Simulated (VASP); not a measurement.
# Al8H23 (a cell with a defect) in VASP: notebook

The runs below take Al8H23 (a cell with a defect) through single point, with PBE.

All numbers are computed with VASP 6.6.1; they aren't measurements. Logs are shortened: lines on timing, memory, paths and dates and some standing lists are left out, and cuts for length are marked.

## Step 1: The cell of the first run

The cell holds a defect, 31 atoms: a = 6.215 Å, b = 6.215 Å, c = 6.215 Å, α = 86.77°, β = 86.77°, γ = 86.77°.

## Step 2: Single point, PBE

The input, INCAR:

```
PREC     = Accurate       # precision mode
ENCUT    = 400            # plane-wave cutoff, eV
EDIFF    = 1E-6           # SCF threshold, eV
ISMEAR   = -1             # smearing method
SIGMA    = 0.05           # smearing width, eV
LREAL    = Auto         
LASPH    = True           # aspherical terms in the spheres
NELM     = 120            # most SCF steps
ALGO     = Normal         # electronic algorithm
ISIF     = 2              # what is computed and relaxed
LWAVE    = False          # write WAVECAR
LCHARG   = False          # write CHGCAR
GGA      = PE             # functional
NBANDS   = 44             # bands
GGA_COMPAT= False
```

The input, KPOINTS:

```
regular mesh
0
Gamma
  2 2 2
```

The input, POSCAR:

```
Al8H23
1.0
   -4.2692700000     -2.4648640000      3.7854800000
    4.2692700000     -2.4648640000      3.7854800000
    0.0000000000      4.9297280000      3.7854800000
Al H
8 23
Direct
   -0.0248049562      0.0068163748     -0.0422415611
    0.4730833574      0.4730833574      0.4853558398
    0.4726675922      0.5380417663     -0.0526274244
    0.0016152652      0.0456274734      0.4595886275
    0.4693165161     -0.0282392721      0.4673676560
    0.0009632417      0.4377592279     -0.0384826057
   -0.0334961766      0.5381472192      0.4505514680
    0.4565011709      0.0798794065     -0.0661892146
    0.3733432232      0.5552478579      0.7104348813
    0.7379514679      0.5676178979      0.5752753355
    0.3643502642      0.7255829808      0.4374556198
    0.5799437148      0.4972129435      0.2215425819
    0.2372145669      0.4308073825      0.3884358842
    0.6232668645      0.2262434858      0.4861987275
    0.8626932924     -0.0511397517      0.6909243485
    0.2547939276      1.1465154632      0.5014347790
   -0.1182735253      0.2741354814      0.3887189161
    0.0638062674      0.9381946289      0.2018358695
    1.0867297569      0.7594841153      0.5292312497
    0.9297257270      0.6177520173      0.1710889896
    0.2430139075      0.3648848597      0.0305671605
    0.1128066818      0.7306406440      0.9172276745
   -0.0425091034      0.3647502173      0.7053696514
    0.7107807272      0.6150032289      0.9303103833
    0.8690314884      0.2154068641      0.1044465446
    0.4559632822      0.1046620059      0.2210193118
    0.7002263467      0.9005416230      0.0061616667
    0.6041293998      0.2833719869      0.8547875700
    0.4478484162      0.9038045867      0.7627684179
    0.1876936796      0.1559786557      0.9018764458
    0.3604676086      0.7887609702      0.0649107114
```

Potentials or basis: VASP PAW PBE potentials, release 64 (Al, H).

Run with:

```sh
> cat potpaw_PBE.64/Al/POTCAR potpaw_PBE.64/H/POTCAR > POTCAR
> mpirun -np 1 vasp_std > vasp.out
```

OUTCAR:

```text
PREC = Accurate
   ENCUT = 400
   EDIFF = 1E-6
   ISMEAR = -1
   LREAL = Auto
   LASPH = True
   NELM = 120
   ISIF = 2
   GGA = PE

 ion  position               nearest neighbor table
   1  0.975  0.007  0.958-  30 1.67  18 1.67  25 1.71  27 1.87  15 1.90  22 1.90   6 2.69   8 3.05
                             4 3.09   4 3.16   8 3.24
   2  0.473  0.473  0.485-   9 1.60  13 1.66  11 1.69  12 1.74  14 1.75  10 1.90   3 2.92   5 3.09
                             7 3.11   5 3.13   7 3.17   3 3.35
   3  0.473  0.538  0.947-  24 1.58   9 1.62  31 1.84  28 1.85  12 1.86  21 1.87   8 2.86   2 2.92
                             6 3.03   6 3.31   2 3.35   8 3.36
   4  0.002  0.046  0.460-  17 1.62  15 1.73  16 1.76  18 1.78  19 1.86   5 2.92   7 3.05   1 3.09
                             1 3.16   7 3.18   5 3.36
   5  0.469  0.972  0.467-  16 1.68  26 1.70  11 1.72  29 1.86  14 1.91   4 2.92   8 3.01   2 3.09
                             2 3.13   8 3.35   4 3.36
   6  0.001  0.438  0.962-  21 1.62  23 1.72  20 1.79  25 1.81  22 1.98  24 2.07  30 2.09   1 2.69
                             3 3.03   7 3.13   7 3.22   3 3.31
   7  0.967  0.538  0.451-  10 1.59  19 1.71  20 1.80  13 1.80  17 1.82  23 1.86   4 3.05   2 3.11
                             6 3.13   2 3.17   4 3.18   6 3.22
   8  0.457  0.080  0.934-  29 1.57  28 1.64  30 1.73  26 1.80  27 1.89  31 2.05   3 2.86   5 3.01
                             1 3.05   1 3.24   5 3.35   3 3.36
   9  0.373  0.555  0.710-   2 1.60   3 1.62
  10  0.738  0.568  0.575-   7 1.59   2 1.90
  11  0.364  0.726  0.437-   2 1.69   5 1.72
  12  0.580  0.497  0.222-   2 1.74   3 1.86
  13  0.237  0.431  0.388-   2 1.66   7 1.80
  14  0.623  0.226  0.486-   2 1.75   5 1.91
[... 13 lines left out ...]
  28  0.604  0.283  0.855-   8 1.64   3 1.85
  29  0.448  0.904  0.763-   8 1.57   5 1.86
  30  0.188  0.156  0.902-   1 1.67   8 1.73   6 2.09
  31  0.360  0.789  0.065-   3 1.84   8 2.05

  LATTYP: Found a trigonal (rhomboedric) cell.
 ALAT       =     6.2154709960
 COS(alpha) =     0.0563973530

  Lattice vectors:

 A1 = (  -4.2692700000,  -2.4648640000,   3.7854800000)
 A2 = (   4.2692700000,  -2.4648640000,   3.7854800000)
 A3 = (   0.0000000000,   4.9297280000,   3.7854800000)

Analysis of symmetry for initial positions (statically):
=====================================================================
 Subroutine PRICEL returns:
 Original cell was already a primitive cell.

 Routine SETGRP: Setting up the symmetry group for a
 trigonal (rhombohedral) supercell.

 Subroutine GETGRP returns: Found  1 space group operations
 (whereof  1 operations were pure point group operations)
 out of a pool of 12 trial point group operations.

The static configuration has the point symmetry C_1 .

Analysis of symmetry for dynamics (positions and initial velocities):
=====================================================================
 Subroutine PRICEL returns:
 Original cell was already a primitive cell.

 Routine SETGRP: Setting up the symmetry group for a
 trigonal (rhombohedral) supercell.

 Subroutine GETGRP returns: Found  1 space group operations
 (whereof  1 operations were pure point group operations)
 out of a pool of 12 trial point group operations.

The dynamic configuration has the point symmetry C_1 .

 Subroutine INISYM returns: Found  1 space group operations
 (whereof  1 operations are pure point group operations),
 and found     1 'primitive' translations

----------------------------------------------------------------------------------------

                                     Primitive cell

  volume of cell :     239.0115

  direct lattice vectors                    reciprocal lattice vectors
    -4.269270000 -2.464864000  3.785480000    -0.117116041 -0.067616983  0.088055764
     4.269270000 -2.464864000  3.785480000     0.117116041 -0.067616983  0.088055764
     0.000000000  4.929728000  3.785480000     0.000000000  0.135233966  0.088055764

  length of vectors
     6.215470996  6.215470996  6.215470777     0.161375466  0.161375466  0.161375472

  position of ions in fractional coordinates (direct lattice)
     0.975195044  0.006816375  0.957758439
     0.473083357  0.473083357  0.485355840
     0.472667592  0.538041766  0.947372576
     0.001615265  0.045627473  0.459588627
     0.469316516  0.971760728  0.467367656
     0.000963242  0.437759228  0.961517394
[... 23 lines left out ...]
     0.187693680  0.155978656  0.901876446
     0.360467609  0.788760970  0.064910711

  ion indices of the primitive-cell ions
   primitive index   ion index
                 1           1
                 2           2
                 3           3
                 4           4
                 5           5
                 6           6
[... 23 lines left out ...]
                30          30
                31          31

----------------------------------------------------------------------------------------

[... 57 lines left out ...]
   NFREE  =      0    steps in history (QN), initial steepest desc. (CG)
   ISIF   =      2    stress and relaxation
   ISYM   =      2    0-nonsym 1-usesym 2-fastsym
   POTIM  = 0.5000    time-step for ionic-motion
   TEBEG  =    0.0;   TEEND  =   0.0 temperature during run
   PSTRESS=    0.0 pullay stress
   NELECT =      47.0000    total number of electrons
   NUPDOWN=      -1.0000    fix difference up-down
   EMIN   =  10.00;   EMAX   =-10.00  energy-range for DOS
   EFERMI =   0.00;   METHOD = LEGACY
   ISMEAR =    -1;   SIGMA  =   0.05  broadening in eV -4-tet -1-fermi 0-gaus
   EFERMI_NEDOS =   21; number of points for ismear=-14 and -15
   IALGO  =     38    algorithm
   IMIX   =      4    mixing-type and parameters
     AMIX     =   0.40;   BMIX     =  1.00
     AMIX_MAG =   1.60;   BMIX_MAG =  1.00
  volume/ion in A,a.u.               =       7.71        52.03
  Fermi-wavevector in a.u.,A,eV,Ry     =   0.951995  1.799009 12.330877  0.906294
  Thomas-Fermi vector in A             =   2.080516
   LORBIT       =      0    0 simple, 1 ext, 2 COOP (PROOUT), +10 PAW based schemes
   GGA     = PE    functional components
   LHFCALC =     F    Hartree Fock is set to
   AEXX    =    0.0000 exact exchange contribution
   IVDW    =     0    specifies the selected vdW correction
   LEPSILON=     F    determine dielectric tensor
   LRPA    =     F    only Hartree local field effects (RPA)
 non-spin polarized calculation
  energy-cutoff  :      400.00
  volume of cell :      239.01
 maximum number of plane-waves:      4357
 NGX is ok and might be reduce to    42
   NGX = 21   NGY = 21   NGZ = 21

 number of electron      46.9999999 magnetization

 Free energy of the ion-electron system (eV)
  ---------------------------------------------------
  ext. energy  EPLUGINS =         0.00000000
  ---------------------------------------------------
  free energy    TOTEN  =      -100.58969359 eV

  energy without entropy =     -100.55727010  energy(sigma->0) =     -100.57348185

 E-fermi :   4.6524     XC(G=0):  -9.3528

 val. band max:        4.6488311143   @ k =   0.5000   0.0000   0.0000
 cond. band min:       4.7442660513   @ k =   0.5000   0.5000   0.5000
 fundamental gap:      0.0954349370
 Fermi energy:         4.6524117050

 k-point     1 :       0.0000    0.0000    0.0000
  band No.  band energies     occupation
      1      -7.6486      2.00000
      2      -5.1306      2.00000
      3      -4.7358      2.00000
      4      -4.2945      2.00000
      5      -3.6386      2.00000
      6      -3.6216      2.00000
[... 27 lines left out ...]
     34       9.1549      0.00000
     35       9.3976      0.00000

 k-point     2 :       0.5000    0.0000    0.0000
  band No.  band energies     occupation
      1      -7.0523      2.00000
      2      -6.4434      2.00000
      3      -4.6970      2.00000
      4      -3.8332      2.00000
      5      -3.6211      2.00000
      6      -3.2271      2.00000
[... 27 lines left out ...]
     34       8.6547      0.00000
     35       8.8055      0.00000
[... 188 lines left out ...]
     34       8.2934      0.00000
     35       8.6480      0.00000

 k-point     8 :       0.5000    0.5000    0.5000
  band No.  band energies     occupation
      1      -6.1299      2.00000
      2      -5.4651      2.00000
      3      -5.2630      2.00000
      4      -4.9848      2.00000
      5      -4.8680      2.00000
      6      -4.5523      2.00000
[... 27 lines left out ...]
     34       8.3558      0.00000
     35       8.8447      0.00000
 [bands above 35 left out]

------------------------ aborting loop because EDIFF is reached ----------------------------------------

  FORCE on cell =-STRESS in cart. coord.  units (eV):
  Direction    XX          YY          ZZ          XY          YZ          ZX
  --------------------------------------------------------------------------------------
  -------------------------------------------------------------------------------------
  Total        4.5040145      6.1283612      2.7717341      0.8756976      2.4542390     -0.6749426
  in kB       30.1919783     41.0805406     18.5798995      5.8701062     16.4516190     -4.5243751
  external PRESSURE =      29.9508061 kB  Pullay stress =       0.0000000 kB

 VOLUME and BASIS-vectors are now :
 -----------------------------------------------------------------------------
  energy-cutoff  :      400.00
  volume of cell :      239.01
      direct lattice vectors                 reciprocal lattice vectors
    -4.269270000 -2.464864000  3.785480000    -0.117116041 -0.067616983  0.088055764
     4.269270000 -2.464864000  3.785480000     0.117116041 -0.067616983  0.088055764
     0.000000000  4.929728000  3.785480000     0.000000000  0.135233966  0.088055764

 POSITION                                       TOTAL-FORCE (eV/Angst)
 -----------------------------------------------------------------------------------
     -4.13427      2.30096      7.34296        -0.742970      1.261374     -2.505237
      0.00000      0.06050      5.41900        -1.219809     -1.916967     -0.080128
      0.27910      2.17903      7.41228         0.913623      1.584800      1.453690
      0.18790      2.14920      1.91860        -1.005160      0.753944     -0.906793
      2.14507     -1.24806      7.22438        -0.693113     -0.250241      0.544552
      1.86480      3.65863      5.30058         2.603289     -0.130664      0.462443
[... 23 lines left out ...]
     -0.13540      3.59890      4.71500        -0.738457     -0.286576     -0.627642
      1.82850     -2.51270      4.59610        -0.658682     -0.283786     -0.296017
 -----------------------------------------------------------------------------------
    total drift:                               -0.000695     -0.002563      0.001910

  FREE ENERGIE OF THE ION-ELECTRON SYSTEM (eV)
  ---------------------------------------------------
  free  energy   TOTEN  =      -100.5896935927 eV

  energy  without entropy=     -100.5572700990  energy(sigma->0) =     -100.57348185
```

It took 71 s on 1 thread of Intel Xeon 8481C, shared host; peak memory 0.26 GiB.

Results:

```yaml
Free_energy: -100.5897 eV
Pressure: 3.0 GPa
Largest_force: 2.942 eV/Å
Band_gap_on_the_k_mesh: zero (an odd number of electrons rules out a gap without spin polarisation)
```

Forces in eV/Å, atoms in the order of the input:
```
Al  -0.743  1.261 -2.505
Al  -1.220 -1.917 -0.080
Al   0.914  1.585  1.454
Al  -1.005  0.754 -0.907
Al  -0.693 -0.250  0.545
Al   2.603 -0.131  0.462
Al  -0.501 -1.125 -0.024
Al  -1.683  2.263  0.838
H    0.395  0.630 -0.024
H    1.154  0.419 -0.733
H    0.437 -0.933  0.859
H    0.018  0.251 -0.419
H    0.660  0.380 -0.375
H    0.434  0.943 -0.456
H    0.410 -0.576  0.947
H    0.196  0.826 -0.673
H    0.109 -0.337  0.422
H    0.034  0.590  0.782
H    0.177  0.066 -0.402
H   -0.542  0.919  0.202
H   -0.041 -0.393  1.412
H    0.702 -0.100 -0.653
H   -0.260  0.073  0.778
H   -1.139 -0.922  0.324
H    0.439 -1.196  0.160
H    0.076 -0.658 -0.533
H    0.312 -0.583  0.739
H    0.483  0.161 -0.049
H   -0.330 -1.431 -1.166
H   -0.738 -0.287 -0.628
H   -0.659 -0.284 -0.296
```

Caveat: the k points lie up to 0.51 Å⁻¹ apart, too coarse for converged energies and pressures of a metal; an odd number of electrons without spin polarisation forces a metal; a magnetic or distorted state may lie lower.

## Step 3: Single point, PBE

The input, INCAR:

```
SYSTEM = Al8H23
PREC = Accurate
ENCUT = 400
EDIFF = 1E-6
ISMEAR = -1
SIGMA = 0.05
LREAL = Auto
LASPH = .TRUE.
NELM = 120
ALGO = Normal
ISIF = 2
LWAVE = .FALSE.
LCHARG = .FALSE.
GGA = PE
NBANDS = 44
GGA_COMPAT = .FALSE.
```

The input, KPOINTS:

```
Automatic mesh
0
G
  2 2 2
  0 0 0
```

The input, POSCAR:

```
Al8H23
1.0
   -4.2692700000     -2.4648640000      3.7854800000
    4.2692700000     -2.4648640000      3.7854800000
    0.0000000000      4.9297280000      3.7854800000
Al H
8 23
Direct
   -0.0385172908      0.0241866375     -0.0111614903
    0.4715536193      0.5346791653      0.4071678937
    0.4898400870      0.5016922304     -0.0830081672
    0.0141417359     -0.0228435098      0.4728965392
    0.5789555883      0.0273390356      0.4828935373
   -0.0077777576      0.5376082217      0.0013307097
   -0.0203829003      0.4730738265      0.5055495084
    0.4696799099     -0.0166795848      0.0296333171
    0.3717094480      0.5505456425      0.6863123831
    0.6985076144      0.4977472970      0.5142283034
    0.5581241697      0.7914895929      0.3580956956
    0.6254290367      0.4734358388      0.1990682797
    0.2283197422      0.4438132575      0.3749733118
    0.4860313810      0.2672820398      0.5815767384
    0.8961726642      0.0684667566      0.7328203465
    0.2961672472      1.0203191514      0.4989240645
   -0.0588228816      0.2237547019      0.3654632682
    0.1192135850      0.9103558646      0.2089260648
    1.0139181991      0.7252271582      0.5900440718
    0.9354348948      0.5989370861      0.2548859203
    0.2532289019      0.4509207790      0.0907825338
    0.0759031120      0.7574013540      0.8689895628
   -0.0193236284      0.4077751496      0.7726958101
    0.7419673780      0.6916777501      0.8874607818
    0.8826610606      0.2775693236      0.0520333182
    0.4334380072      0.1370875773      0.2376942449
    0.7266003018      0.9208489672      0.0721213006
    0.6296640818      0.2628566416      0.9097342086
    0.4829781357      0.9867410741      0.7483086228
    0.2047907141      0.0901106869      0.9121582057
    0.3654275504      0.7294710519      0.0334655682
```

Potentials or basis: VASP PAW PBE potentials, release 64 (Al, H).

Run with:

```sh
> cat potpaw_PBE.64/Al/POTCAR potpaw_PBE.64/H/POTCAR > POTCAR
> mpirun -np 1 vasp_std > vasp.out
```

It used 120 s of CPU time on 1 thread of Intel Xeon 8481C, with other jobs on the host.

The run converged. Its results:

| Item | Value |
| --- | --- |
| Free energy | -101.5430 eV |
| Pressure | 3.1 GPa |
| Largest force | 1.840 eV/Å |
| Band gap on the k mesh | zero (an odd number of electrons rules out a gap without spin polarisation) |

Forces on the atoms (eV/Å):
```
Al  -0.799 -0.110  0.196
Al  -0.527  1.186 -0.040
Al  -0.424  0.156  1.305
Al  -0.568 -0.189  0.786
Al   1.226  0.625  0.040
Al   0.108  0.234 -0.552
Al   0.479  0.113 -0.608
Al   0.799 -1.071 -1.201
H    0.395 -0.255  0.174
H   -1.089  0.060  1.482
H    0.129  0.230 -0.060
H    0.220 -0.414 -0.969
H    0.081  0.124  0.390
H   -0.085 -0.851 -0.243
H   -0.026 -0.548 -0.587
H    0.938  1.034 -0.973
H    0.403  0.176  0.778
H    0.680  0.583 -0.127
H    0.081 -0.338 -0.083
H    0.164 -0.072 -0.103
H   -0.091 -0.554 -0.906
H    0.470  0.212  0.715
H   -0.488 -0.826 -0.404
H   -0.684  0.843 -1.152
H   -0.114  0.052  0.404
H   -0.396 -0.096  0.069
H   -0.305  0.052  0.283
H    0.550  0.169 -0.565
H   -0.831  0.336  0.109
H   -0.580 -0.503  0.867
H    0.284 -0.358  0.975
```

Stress tensor (GPa, compression positive):
```
 1.54 -0.55  0.83
-0.55  4.01  0.58
 0.83  0.58  3.87
```

Levels at points of the mesh, in eV from the Fermi level:
```tsv
k point	band 20	band 21	band 22	band 23	band 24	band 25	band 26	band 27
(0.00, 0.00, 0.00)	-2.53	-2.33	-2.05	-1.27	0.34	1.28	2.37	2.88
(0.50, 0.00, 0.00)	-2.08	-1.79	-1.61	-1.37	-0.05	2.24	2.66	3.06
(0.00, 0.50, 0.00)	-2.42	-1.98	-1.49	-1.27	0.19	2.36	2.65	2.84
(0.00, 0.00, 0.50)	-2.23	-1.99	-1.54	-1.48	0.60	2.11	2.31	2.67
(0.50, 0.50, 0.00)	-2.05	-1.62	-1.44	-1.35	0.02	1.84	2.37	2.80
(0.50, 0.00, 0.50)	-2.21	-1.85	-1.58	-1.10	-0.09	2.07	2.51	2.69
(0.00, 0.50, 0.50)	-2.09	-2.02	-1.53	-1.30	-0.22	2.13	2.48	2.68
(0.50, 0.50, 0.50)	-2.37	-2.34	-1.96	-1.86	-0.33	1.46	1.62	1.89
```

Caveat: the k points lie up to 0.51 Å⁻¹ apart, too coarse for converged energies and pressures of a metal; an odd number of electrons without spin polarisation forces a metal; a magnetic or distorted state may lie lower.

The gap in the log of VASP goes by the Fermi energy; the results here count the filled bands.